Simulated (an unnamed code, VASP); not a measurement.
**MgB2 in two plane-wave programs**

Wanted: the spread between two codes on one cell, functional and k mesh. The cell is taken from a series of runs on this material, whose earlier steps may have relaxed, scaled, displaced or heated it; both programs get it as it stands.

Calculated with the unnamed code; plane waves, with VASP 6.6.1 beside it; r2SCAN.

**1. Set-up**

It takes space group P6/mmm (No. 191, hexagonal). The conventional cell has a = 3.063 Å, b = 3.063 Å, c = 3.499 Å, α = 90.00°, β = 90.00°, γ = 120.00°. Nearest to Mg lie 12 B at 2.49 Å. B has 3 B at 1.77 Å and 6 Mg at 2.49 Å nearest. Farther neighbours are not listed.

**2. VASP: relaxation of cell and atoms, r2SCAN**

The relaxed volume is the usual yardstick between codes: in a stiff, nearly cubic crystal its relative difference is about their pressure difference at one cell divided by the bulk modulus.

Lines of VASP's logs that name or quote its potential files are left out.

File INCAR:

```
SYSTEM = MgB2
PREC = Accurate
ENCUT = 660
EDIFF = 1E-07
NELM = 120
ISMEAR = -1
SIGMA = 0.15
LREAL = .FALSE.
ALGO = Normal
METAGGA = R2SCAN
LASPH = .TRUE.
NBANDS = 10
LORBIT = 11
LWAVE = .FALSE.
LCHARG = .FALSE.
ISIF = 3
IBRION = 2
NSW = 80
EDIFFG = -0.005
GGA_COMPAT = .FALSE.
NELMIN = 4
LMIXTAU = .TRUE.
KPAR = 2
```

File POSCAR:

```
MgB2
1.0
    3.0632880000      0.0000000000      0.0000000000
   -1.5316440000      2.6528850000      0.0000000000
    0.0000000000      0.0000000000      3.4992690000
Mg B
1 2
Direct
    0.0000000000      0.0000000000      0.0000000000
    0.3333333333      0.6666666667      0.5000000000
    0.6666666667      0.3333333333      0.5000000000
```

File KPOINTS:

```
Automatic mesh
0
Gamma
21 21 14
0 0 0
```

The projector-augmented-wave data sets are Mg and B (PBE family, release 64).

Command:

```
mpirun -np 2 vasp_std
```

Numbers of over 12 decimals in the logs are rounded to 6 here.

The program printed:

```text
[banner, memory and clock lines left out]
running    2 mpi-ranks, on    1 nodes
 distrk:  each k-point on    1 cores,    2 groups
 distr:  one band on    1 cores,    1 groups

 POSCAR found type information on POSCAR MgB
 POSCAR found :  2 types and       3 ions
|                                                                             |
|               ----> ADVICE to this user running VASP <----                  |
|                                                                             |
|     You enforced a specific xc type in the INCAR file but a different       |
|     [... a line on the potential file left out ...]
|     I HOPE YOU KNOW WHAT YOU ARE DOING!                                     |
|                                                                             |

 LDA part: xc-table for (None), standard interpolation
 POSCAR, INCAR and KPOINTS ok, starting setup
 FFT: planning ... GRIDC
 FFT: planning ... GRID_SOFT
 FFT: planning ... GRID
 WAVECAR not read
 entering main loop
       N       E                     dE             d eps       ncg     rms          rms(c)
DAV:   1     0.615600170333E+01    0.61560E+01   -0.45673E+03  7976   0.851E+02
DAV:   2    -0.211330390809E+02   -0.27289E+02   -0.25879E+02 10104   0.130E+02
DAV:   3    -0.218676352967E+02   -0.73460E+00   -0.72890E+00  9976   0.189E+01
DAV:   4    -0.218699501883E+02   -0.23149E-02   -0.23142E-02  9992   0.106E+00
DAV:   5    -0.218699574701E+02   -0.72818E-05   -0.72817E-05  9494   0.590E-02    0.536E+00
DAV:   6    -0.195924049696E+02    0.22776E+01   -0.20433E+00  8472   0.857E+00    0.279E+00
DAV:   7    -0.193282443905E+02    0.26416E+00   -0.72807E-01  8952   0.502E+00    0.626E-01
DAV:   8    -0.193453856978E+02   -0.17141E-01   -0.24962E-01  8284   0.410E+00    0.480E-01
DAV:   9    -0.194302242555E+02   -0.84839E-01   -0.54490E-02  8024   0.195E+00    0.141E-01
DAV:  10    -0.194333012631E+02   -0.30770E-02   -0.53390E-03  8598   0.668E-01    0.532E-02
DAV:  11    -0.194314596788E+02    0.18416E-02   -0.98309E-04  8206   0.302E-01    0.169E-02
DAV:  12    -0.194315217174E+02   -0.62039E-04   -0.41607E-04  8244   0.201E-01    0.109E-02
DAV:  13    -0.194315095839E+02    0.12134E-04   -0.55738E-05  8194   0.735E-02    0.301E-03
DAV:  14    -0.194315107369E+02   -0.11531E-05   -0.27647E-06  9458   0.176E-02    0.178E-03
DAV:  15    -0.194315109390E+02   -0.20205E-06   -0.14260E-06  8278   0.124E-02    0.285E-04
DAV:  16    -0.194315115955E+02   -0.65654E-06   -0.99213E-08  8084   0.383E-03    0.156E-04
DAV:  17    -0.194315115443E+02    0.51184E-07   -0.13638E-08  4298   0.123E-03
   1 F= -.19431512E+02 E0= -.19408094E+02  d E =-.194315E+02
[...]
2 F= -.19431707E+02 E0= -.19408209E+02  d E =-.195529E-03
[...]
3 F= -.19431763E+02 E0= -.19408291E+02  d E =-.251121E-03
[...]
4 F= -.19431763E+02 E0= -.19408290E+02  d E =-.251886E-03
[...]
5 F= -.19431763E+02 E0= -.19408289E+02  d E =-.251625E-03
 curvature:  -0.43 expect dE=-0.410E-05 dE for cont linesearch -0.822E-07
 ZBRENT: accuracy reached
 trial: gam= 0.02846 g(F)=  0.437E-46 g(S)=  0.954E-05 ort =-0.120E-04 (trialstep = 0.940E+00)
 search vector abs. value=  0.947E-05
 bond charge predicted
       N       E                     dE             d eps       ncg     rms          rms(c)
DAV:   1    -0.194317712591E+02   -0.80836E-05   -0.11666E-04  8544   0.716E-02    0.668E-03
DAV:   2    -0.194317685551E+02    0.27040E-05   -0.60025E-06  9628   0.145E-02    0.284E-03
DAV:   3    -0.194317680810E+02    0.47408E-06   -0.12800E-06  8558   0.624E-03    0.436E-04
DAV:   4    -0.194317681114E+02   -0.30400E-07   -0.62075E-08  5198   0.245E-03
   6 F= -.19431768E+02 E0= -.19408296E+02  d E =-.494163E-05
 trial-energy change:   -0.000005  1 .order   -0.000005   -0.000009   -0.000002
 step:   1.2320(harm=  1.2320)  dis= 0.00000  next Energy=   -19.431769 (dE=-0.567E-05)
 reached required accuracy - stopping structural energy minimisation
```

Parts of OUTCAR (step 2):

```text
ion  position               nearest neighbor table
   1  0.000  0.000  0.000-   2 2.49   2 2.49   3 2.49   3 2.49   2 2.49   3 2.49   2 2.49   3 2.49
                             3 2.49   3 2.49   2 2.49   2 2.49
   2  0.333  0.667  0.500-   3 1.77   3 1.77   3 1.77   1 2.49   1 2.49   1 2.49   1 2.49   1 2.49
                             1 2.49
   3  0.667  0.333  0.500-   2 1.77   2 1.77   2 1.77   1 2.49   1 2.49   1 2.49   1 2.49   1 2.49
                             1 2.49

  LATTYP: Found a hexagonal cell.
 ALAT       =     3.0632880000
 C/A-ratio  =     1.1423245219

 Subroutine GETGRP returns: Found 24 space group operations
 (whereof 24 operations were pure point group operations)

The static configuration has the point symmetry D_6h.

 Found    384 irreducible k-points:

   k-points           NKPTS =    384   k-points in BZ     NKDIM =    384   number of bands    NBANDS=     10

   dimension x,y,z NGX =    28 NGY =   28 NGZ =   30
   dimension x,y,z NGXF=    56 NGYF=   56 NGZF=   60

   ENCUT  =  660.0 eV  48.51 Ry    6.96 a.u.   6.42  6.42  7.33*2*pi/ulx,y,z

   NELECT =       8.0000    total number of electrons

 k-points in reciprocal lattice and weights: Automatic mesh
   0.00000000  0.00000000  0.00000000       0.000
   0.04761905 -0.00000000  0.00000000       0.001
   0.09523810 -0.00000000  0.00000000       0.001
   0.14285714 -0.00000000  0.00000000       0.001
   0.19047619 -0.00000000  0.00000000       0.001
   0.23809524 -0.00000000  0.00000000       0.001
   0.28571429  0.00000000  0.00000000       0.001
   0.33333333  0.00000000  0.00000000       0.001
   0.38095238 -0.00000000  0.00000000       0.001
[...]
0.33333333  0.28571429  0.50000000       0.002
   0.33333333  0.33333333  0.50000000       0.000

 average (electrostatic) potential at core
       1 -38.9363       2 -27.2079       3 -27.2079

 E-fermi :   5.3949

 k-point     1 :       0.0000    0.0000    0.0000
  band No.  band energies     occupation
      1      -7.9299      2.00000
      2       2.2259      2.00000
      3       5.7873      0.13624
      4       5.7873      0.13624
      5       7.4033      0.00000
      6      12.0816      0.00000
      7      12.0816      0.00000
    ...

 k-point     2 :       0.0476   -0.0000    0.0000
  band No.  band energies     occupation
      1      -7.8880      2.00000
      2       2.2671      2.00000
      3       5.5566      0.50772
      4       5.6794      0.26095
      5       7.4379      0.00000
      6      12.0814      0.00000
      7      12.2758      0.00000
      8      14.1506      0.00000
    ...

 k-point     3 :       0.0952   -0.0000    0.0000
  band No.  band energies     occupation
      1      -7.7622      2.00000
      2       2.3902      2.00000
      3       4.9341      1.91146
      4       5.3935      1.00450
      5       7.5467      0.00000
      6      12.0110      0.00000
      7      12.8201      0.00000
      8      14.4539      0.00000
      9      15.6898      0.00000
    ...

  Total       -0.0040600     -0.0040600      0.0039698      0.0000000     -0.0000000      0.0000000
  in kB       -0.2277504     -0.2277504      0.2226936      0.0000000     -0.0000000      0.0000000
  external PRESSURE =      -0.0776024 kB  Pullay stress =       0.0000000 kB

  energy-cutoff  :      660.00
  volume of cell :       28.56
      direct lattice vectors                 reciprocal lattice vectors
     3.067854850 -0.000000000  0.000000000     0.325960663  0.188193493  0.000000000
    -1.533927425  2.656840007 -0.000000000     0.000000000  0.376386985  0.000000000
     0.000000000 -0.000000000  3.504098718    -0.000000000  0.000000000  0.285380088

 POSITION                                       TOTAL-FORCE (eV/Angst)
 -----------------------------------------------------------------------------------
      1.53393      2.65684     -0.00000        -0.000000     -0.000000      0.000000
     -0.00000      1.77123      1.75205        -0.000000      0.000000      0.000000
      1.53393      0.88561      1.75205         0.000000     -0.000000     -0.000000
 -----------------------------------------------------------------------------------
    total drift:                                0.000000     -0.000000     -0.000000

  FREE ENERGIE OF THE ION-ELECTRON SYSTEM (eV)
  ---------------------------------------------------
  free  energy   TOTEN  =       -19.4317681114 eV

  energy  without entropy=      -19.3848244485  energy(sigma->0) =      -19.40829628

 reached required accuracy - stopping structural energy minimisation

 total charge
# of ion       s       p       d       tot
------------------------------------------
    1        0.150   0.177   0.055   0.382
    2        0.704   1.246   0.000   1.950
    3        0.704   1.246   0.000   1.950
--------------------------------------------------
tot          1.557   2.669   0.055   4.281

[... 3 further parts left out ...]
```

CONTCAR:

```
MgB2
   1.00000000000000
     3.0678548496769205   -0.0000000000000000    0.0000000000000000
    -1.5339274248384602    2.6568400068199995   -0.0000000000000000
     0.0000000000000000   -0.0000000000000000    3.5040987180048724
  Mg              B
     1     2
Direct
     1.0000000000000000    1.0000000000000000    0.0000000000000000
     0.3333333332999970    0.6666666667000030    0.5000000000000000
     0.6666666667000030    0.3333333332999970    0.5000000000000000
```

**3. The unnamed code: relaxation of cell and atoms, r2SCAN**

The unnamed code runs on its default PAW (the set named soft_2) files.

The same cell, functional, mesh and smearing now go to the unnamed code, which takes its cutoff from its data sets.

File input.yaml:

```yaml
crystal:
  lattice:
    - [3.0632875559, 0.0, 0.0]
    - [-1.531643778, 2.6528848425, 0.0]
    - [0.0, 0.0, 3.4992688742]
  atoms:
    - { symbol: Mg, position: [0.0, 0.0, 0.0] }
    - { symbol: B, position: [0.3333333333, 0.6666666667, 0.5] }
    - { symbol: B, position: [0.6666666667, 0.3333333333, 0.5] }
kpoints:
  mp_grid: { grid: [21, 21, 14] }
hamiltonian:
  xc: r2scan
scf:
  occupations: { method: fermi_dirac, width: 0.15 }
output:
  forces: true
  stress: true
  eigenvalues: true
relax:
  adjacent_minimum: "off"
  f_tol: 0.001
  max_steps: 60
  cell: { stress_tol: 0.01 }
```

Command:

```
dft run input.yaml --threads 8 --pin off --max-ram 14336MiB --backend cpu --events-out ev --progress --plain --runs-dir out
```

The program printed:

```text
Engine: dft, x86_64-unknown-linux-gnu
Pseudopotentials: kind: paw
Pseudopotential: Mg, paw, valence charge 10, recommended cutoff 500 eV (meta_gga), Mg.paw
Pseudopotential: B, paw, valence charge 3, recommended cutoff 500 eV (meta_gga), B.paw
Functional definition: r2SCAN
  parameter k0 = 0.174
  parameter k1 = 0.065
  parameter a1 = 4.9479
  exchange = r2scan_x(k0 = k0, k1 = k1, a1 = a1)
  correlation = r2scan_c
Crystal: 3 atoms, lattice volume = 28.437 Å³
Basis set: ecut = 500 eV, 745 PW (Γ), exchange–correlation on 96×96×108 points (64 copies of the dense FFT grid, shifted against one another)
Bands: 12, of which v1, the nominal top of the filled ones, is band 8 counted from 1 (7 counted from 0)
Symmetry: 24 space group operations
Space group: P6/mmm (ITA 191), of the structure as read, at distance tolerance 3.1e-5 Å
k-points: 384 of 6174
Non-local potential: Mg, projectors of the file, l = 0: 3, l = 1: 2, l = 2: 1
Non-local potential: B, projectors of the file, l = 0: 2, l = 1: 2, l = 2: 1
PAW form: soft (Blöchl's): semilocal exchange-correlation on the pseudo side does not see the compensation charge
PAW frozen core: Mg, regenerated for the run's functional (the file was generated under x = pbe(κ = 0.804, μ = 0.219515), c = pbe(β = 0.066725))
PAW frozen core: B, regenerated for the run's functional (the file was generated under x = pbe(κ = 0.804, μ = 0.219515), c = pbe(β = 0.066725))
PAW one-centre angular grid: Mg, 302 points (default); XC on 224 Gauss nodes
PAW one-centre angular grid: B, 302 points (default); XC on 160 Gauss nodes
Initial density: superposition of atomic densities (neutral atoms: chi_scale 0, normalization atom), corrected by the library's trained network
Initial wavefunctions: pseudopotential atomic-orbital guess
Functional: x = r2scan, c = r2scan; τ floored in thin density (d = 2e-4 eV/Å³)
SCF iter   1: F=—  HF=-2240.017594 eV  |F-HF|=—  |Δ(HF+E_count)|=         —  Δρ=7.28e-3  dr2=5.08e-3  dr2_τ=2.30e-1  ethr=1.77e-3  ⟨swp⟩=5.0  Hψ=25552  notcnv=0
preconditioner: auto → none  [metal: Δε(μ)=0.006 eV  Ē_g=12.120 eV  σ=0.150 eV  W_gap=0.01  n_scr=8 (ndim 8)  ℏωp=19.7 eV  f_vac=0.000  D(μ)=0.64/eV (n_scr^D=2)  sad-step TF]
SCF iter   2: F=—  HF=-2240.082229 eV  |F-HF|=—  |Δ(HF+E_count)|=   6.46e-2  Δρ=4.04e-3  dr2=2.66e-3  dr2_τ=5.25e-5  ethr=3.17e-5  ⟨swp⟩=2.0  Hψ=12288  notcnv=0
SCF iter   3: F=—  HF=-2240.082979 eV  |F-HF|=—  |Δ(HF+E_count)|=   7.50e-4  Δρ=1.14e-3  dr2=2.59e-4  dr2_τ=9.47e-6  ethr=1.66e-5  ⟨swp⟩=2.3  Hψ=6473  notcnv=0
SCF iter   4: F=—  HF=-2240.082988 eV  |F-HF|=—  |Δ(HF+E_count)|=   8.49e-6  Δρ=2.28e-4  dr2=1.05e-5  dr2_τ=1.01e-6  ethr=1.62e-6  ⟨swp⟩=2.2  Hψ=5832  notcnv=0
SCF iter   5: F=—  HF=-2240.082992 eV  |F-HF|=—  |Δ(HF+E_count)|=   4.86e-6  Δρ=3.42e-5  dr2=1.59e-7  dr2_τ=1.68e-8  ethr=6.56e-8  ⟨swp⟩=2.3  Hψ=6036  notcnv=0
SCF iter   6: F=-2240.082993 eV  HF=-2240.082993 eV  |F-HF|=3.19e-10  |Δ(HF+E_count)|=   2.77e-7  Δρ=5.04e-6  dr2=1.39e-8  dr2_τ=1.47e-10  ethr=6.25e-10  ⟨swp⟩=5.2  Hψ=20168  notcnv=0
SCF 1 converged in 6 iterations: F = -2240.082993 eV  dr2 = 1.39e-8
  greatest PAW one-centre occupation: 1.000 electrons in one spin orbital (limit 2), on the Mg atom at site 0 (counted from 0), in its partial waves of l = 0
relax step   1: F+E_penalty+E_count = -2240.08299268 eV  Δ(F+E_penalty+E_count) = +0.000e0 eV  max|allowed force component| = 3.084e-17 eV/Å  Δτ_max = 0.0000 Å  P = +1.099 GPa  Ω = 28.437 Å³  (6 SCF iters, dr2 threshold 1.00e-7 eV, accepted)
[...]
relax step   2: F+E_penalty+E_count = -2240.08361268 eV  Δ(F+E_penalty+E_count) = -6.200e-4 eV  max|allowed force component| = 6.785e-17 eV/Å  Δτ_max = 0.0000 Å  P = +0.368 GPa  Ω = 28.582 Å³  energy of the carried Pulay correction = -2.950e-5 eV  (3 SCF iters, dr2 threshold 3.00e-7 eV, accepted)
[...]
relax step   3: F+E_penalty+E_count = -2240.08367295 eV  Δ(F+E_penalty+E_count) = -6.027e-5 eV  max|allowed force component| = 3.084e-16 eV/Å  Δτ_max = 0.0000 Å  P = -0.037 GPa  Ω = 28.650 Å³  energy of the carried Pulay correction = -4.202e-5 eV  (3 SCF iters, dr2 threshold 3.00e-7 eV, accepted)
[...]
relax step   4: F+E_penalty+E_count = -2240.08367798 eV  Δ(F+E_penalty+E_count) = -5.033e-6 eV  max|allowed force component| = 3.099e-16 eV/Å  Δτ_max = 0.0000 Å  P = -0.003 GPa  Ω = 28.648 Å³  energy of the carried Pulay correction = -4.210e-5 eV  (3 SCF iters, dr2 threshold 2.10e-8 eV, accepted)
[...]
relax step   5: F+E_penalty+E_count = -2240.08367828 eV  Δ(F+E_penalty+E_count) = -2.950e-7 eV  max|allowed force component| = 1.542e-16 eV/Å  Δτ_max = 0.0000 Å  P = +0.000 GPa  Ω = 28.647 Å³  energy of the carried Pulay correction = -4.187e-5 eV  (3 SCF iters, dr2 threshold 4.74e-10 eV, accepted)
[...]
relax step   6: F+E_penalty+E_count = -2240.08372130 eV  Δ(F+E_penalty+E_count) = -4.302e-5 eV  max|allowed force component| = 1.665e-16 eV/Å  Δτ_max = 0.0000 Å  P = +0.001 GPa  Ω = 28.647 Å³  stress off target by 1.09e-3 GPa  SCF on the basis re-selected at this cell (its energy is not comparable with the rows above)  (5 SCF iters)
basis re-selected at this cell: Δ(F+E_penalty+E_count) = -4.302e-5 eV, ΔP = +0.000 GPa vs the last step (what re-selecting the basis moved, of the pressure what is left beyond the Pulay correction that the steps carried, after the strain that the cell walked since its last selection, with what the two solves' SCF thresholds leave and, on support functions, any second-order correction that the steps lacked; it is no m [...]
SCF converged after 5 iterations
Free energy (F): -2240.083721 eV
Harris-Foulkes:  -2240.083721 eV  (|F-HF|=9.09e-13)
Internal energy: -2240.036741 eV  (E = F + TS)
E sigma→0 (E₀):  -2240.060231 eV
Entropy (-TS):   -0.046980 eV (-15.660 meV/atom)
Fermi energy:    9.392839 eV
--- Per-component energies (eV) ---
  E_band       = -308.124278
  E_kinetic    = 173.790691
  E_local      = -1515.880766  (includes V_loc(G=0)·N_el)
  E_nonlocal   = 117.938039
  E_hartree    = 540.273354
  E_xc         = -90.883843
  E_vxc        = -123.093395  (∫ρ·V_xc dr)
  E_paw        = -455.824846  (= ΣΔE_a)
  E_vpaw       = -47.899438  (= ΣTr[D̂ρ^β])
  E_aug_tail   = -0.000005  (compensation charges beyond the density's cutoff)
  E_vtau       = 6.473889  (kinetic-family band-sum trace: ∫τ·v_τ [+ j·A + Jᵃ·Aᵃ] dr)
  E_ewald      = -1009.386272
  E_core_change = -0.063092  (= ΣΔE_core)
  E_smearing   = -0.046980  (= −TS)
  E_closure    = 0.000000  (closes the sum)
  Σ components = -2240.083721   (vs F -2240.083721, Δ=0.00e0)
--- Forces (eV/Å), atoms counted from 1 ---
  atom   1  Mg    -0.00000000     0.00000000     0.00000000
  atom   2  B      0.00000000     0.00000000    -0.00000000
  atom   3  B     -0.00000000    -0.00000000     0.00000000
  max |Σ_I F_I| component: 5.55e-17 eV/Å
--- Stress (GPa, compression-positive) ---
        0.000556      -0.000000      -0.000000
       -0.000000       0.000556       0.000000
       -0.000000       0.000000       0.001089
  P = ⅓ Tr σ = 0.0007 GPa (0.007 kbar)
--- Band table (eV; the first three rows and the last of 384) ---
  k-point 0: bands = [... 4 lower, -3.9217, 6.2135, 9.7911, 9.7911, 11.3698, 16.0971, 16.0971, 18.0285]
  k-point 1: bands = [... 4 lower, -3.8758, 5.8401, 9.8094, 9.8094, 11.8567, 16.1108, 16.1108, 18.0302]
  k-point 2: bands = [... 4 lower, -3.7409, 4.9945, 9.8613, 9.8613, 13.0428, 16.1497, 16.1497, 18.0353]
  k-point 383: bands = [... 4 lower, 2.4604, 2.4604, 3.9003, 7.2838, 7.2838, 13.6361, 22.0724, 22.1562]
--- Relaxed structure (5 steps of the walk, 5 accepted, 1 SCFs on fresh bases) ---
  F+E_penalty+E_count = -2240.08372130 eV   max|allowed force component| = 1.665e-16 eV/Å   (the final SCF, on the basis selected at the relaxed cell)
  cell:  # Å, volume = 28.6474 Å³
    - [3.069032, 2.8921524006278045e-11, 0]
    - [-1.534516, 2.657860, 0]
    - [0, 0, 3.511971]
  atoms:
    - { symbol: Mg, position: [0, 0, 0] }
    - { symbol: B, position: [0.333333, 0.666667, 0.5] }
    - { symbol: B, position: [0.666667, 0.333333, 0.5] }
```

Run time: 8.2 s. Hardware: 8 threads of Intel Xeon Platinum 8488C (Sapphire Rapids), shared host; peak memory 0.63 GiB.

In the SCF lines HF is the Harris–Foulkes energy and dr2 the Hartree energy of the density residual, in eV; the loop may stop once dr2 is under the threshold and the program's other checks hold. Hψ counts applications of the Hamiltonian.

**4. Comparison**

Known differences besides the potentials themselves: VASP keeps PBE cores, the unnamed code makes them for the functional; the data sets hold 16 valence electrons in the unnamed code (on its default PAW (the set named soft_2) files) and 8 in VASP; the cutoff is 500 eV in the unnamed code and 660 eV in VASP; the unnamed code adds a Pulay correction to the stress that steers its cell, VASP none. Total energies have different zeros and are not compared.

Compared:

```
                                         quantity  unnamed  VASP  difference
                                      volume (Å³)   28.65  28.56     +0.30 %
edge a after relaxation, in the typed setting (Å)   3.069  3.068     +0.04 %
edge c after relaxation, in the typed setting (Å)   3.512  3.504     +0.23 %
```

**5. Outcome**

```yaml
difference_in_volume_relaxation_of_cell_and_atoms_r2scan: 0.30 %
```

In words: The difference in volume is 0.30 % (relaxation of cell and atoms, r2SCAN), within the 1.2 % picked in this series as the mark of a large difference, as far as the stopping tolerances let one tell. The data sets hold unlike numbers of valence electrons (16 in the unnamed code and 8 in VASP), so part of the differences may come from the potentials. How closely two codes agree says nothing of how well the functional describes the real material.

[Lines on the potential files, build, host, timing and source positions are cut from VASP's logs without a mark.]

[Logs are printed without paths, hosts, clocks, repeated set-up lines and the standing remarks that a program may print on its own settings, such as how far it seeks lower states.]

[Hosts, paths, dates, database ids (printed as entryN), source tags and the programs' standing remarks are cut or masked in the printed files.]

[VASP runs that did not converge can be left out without a line of their own.]
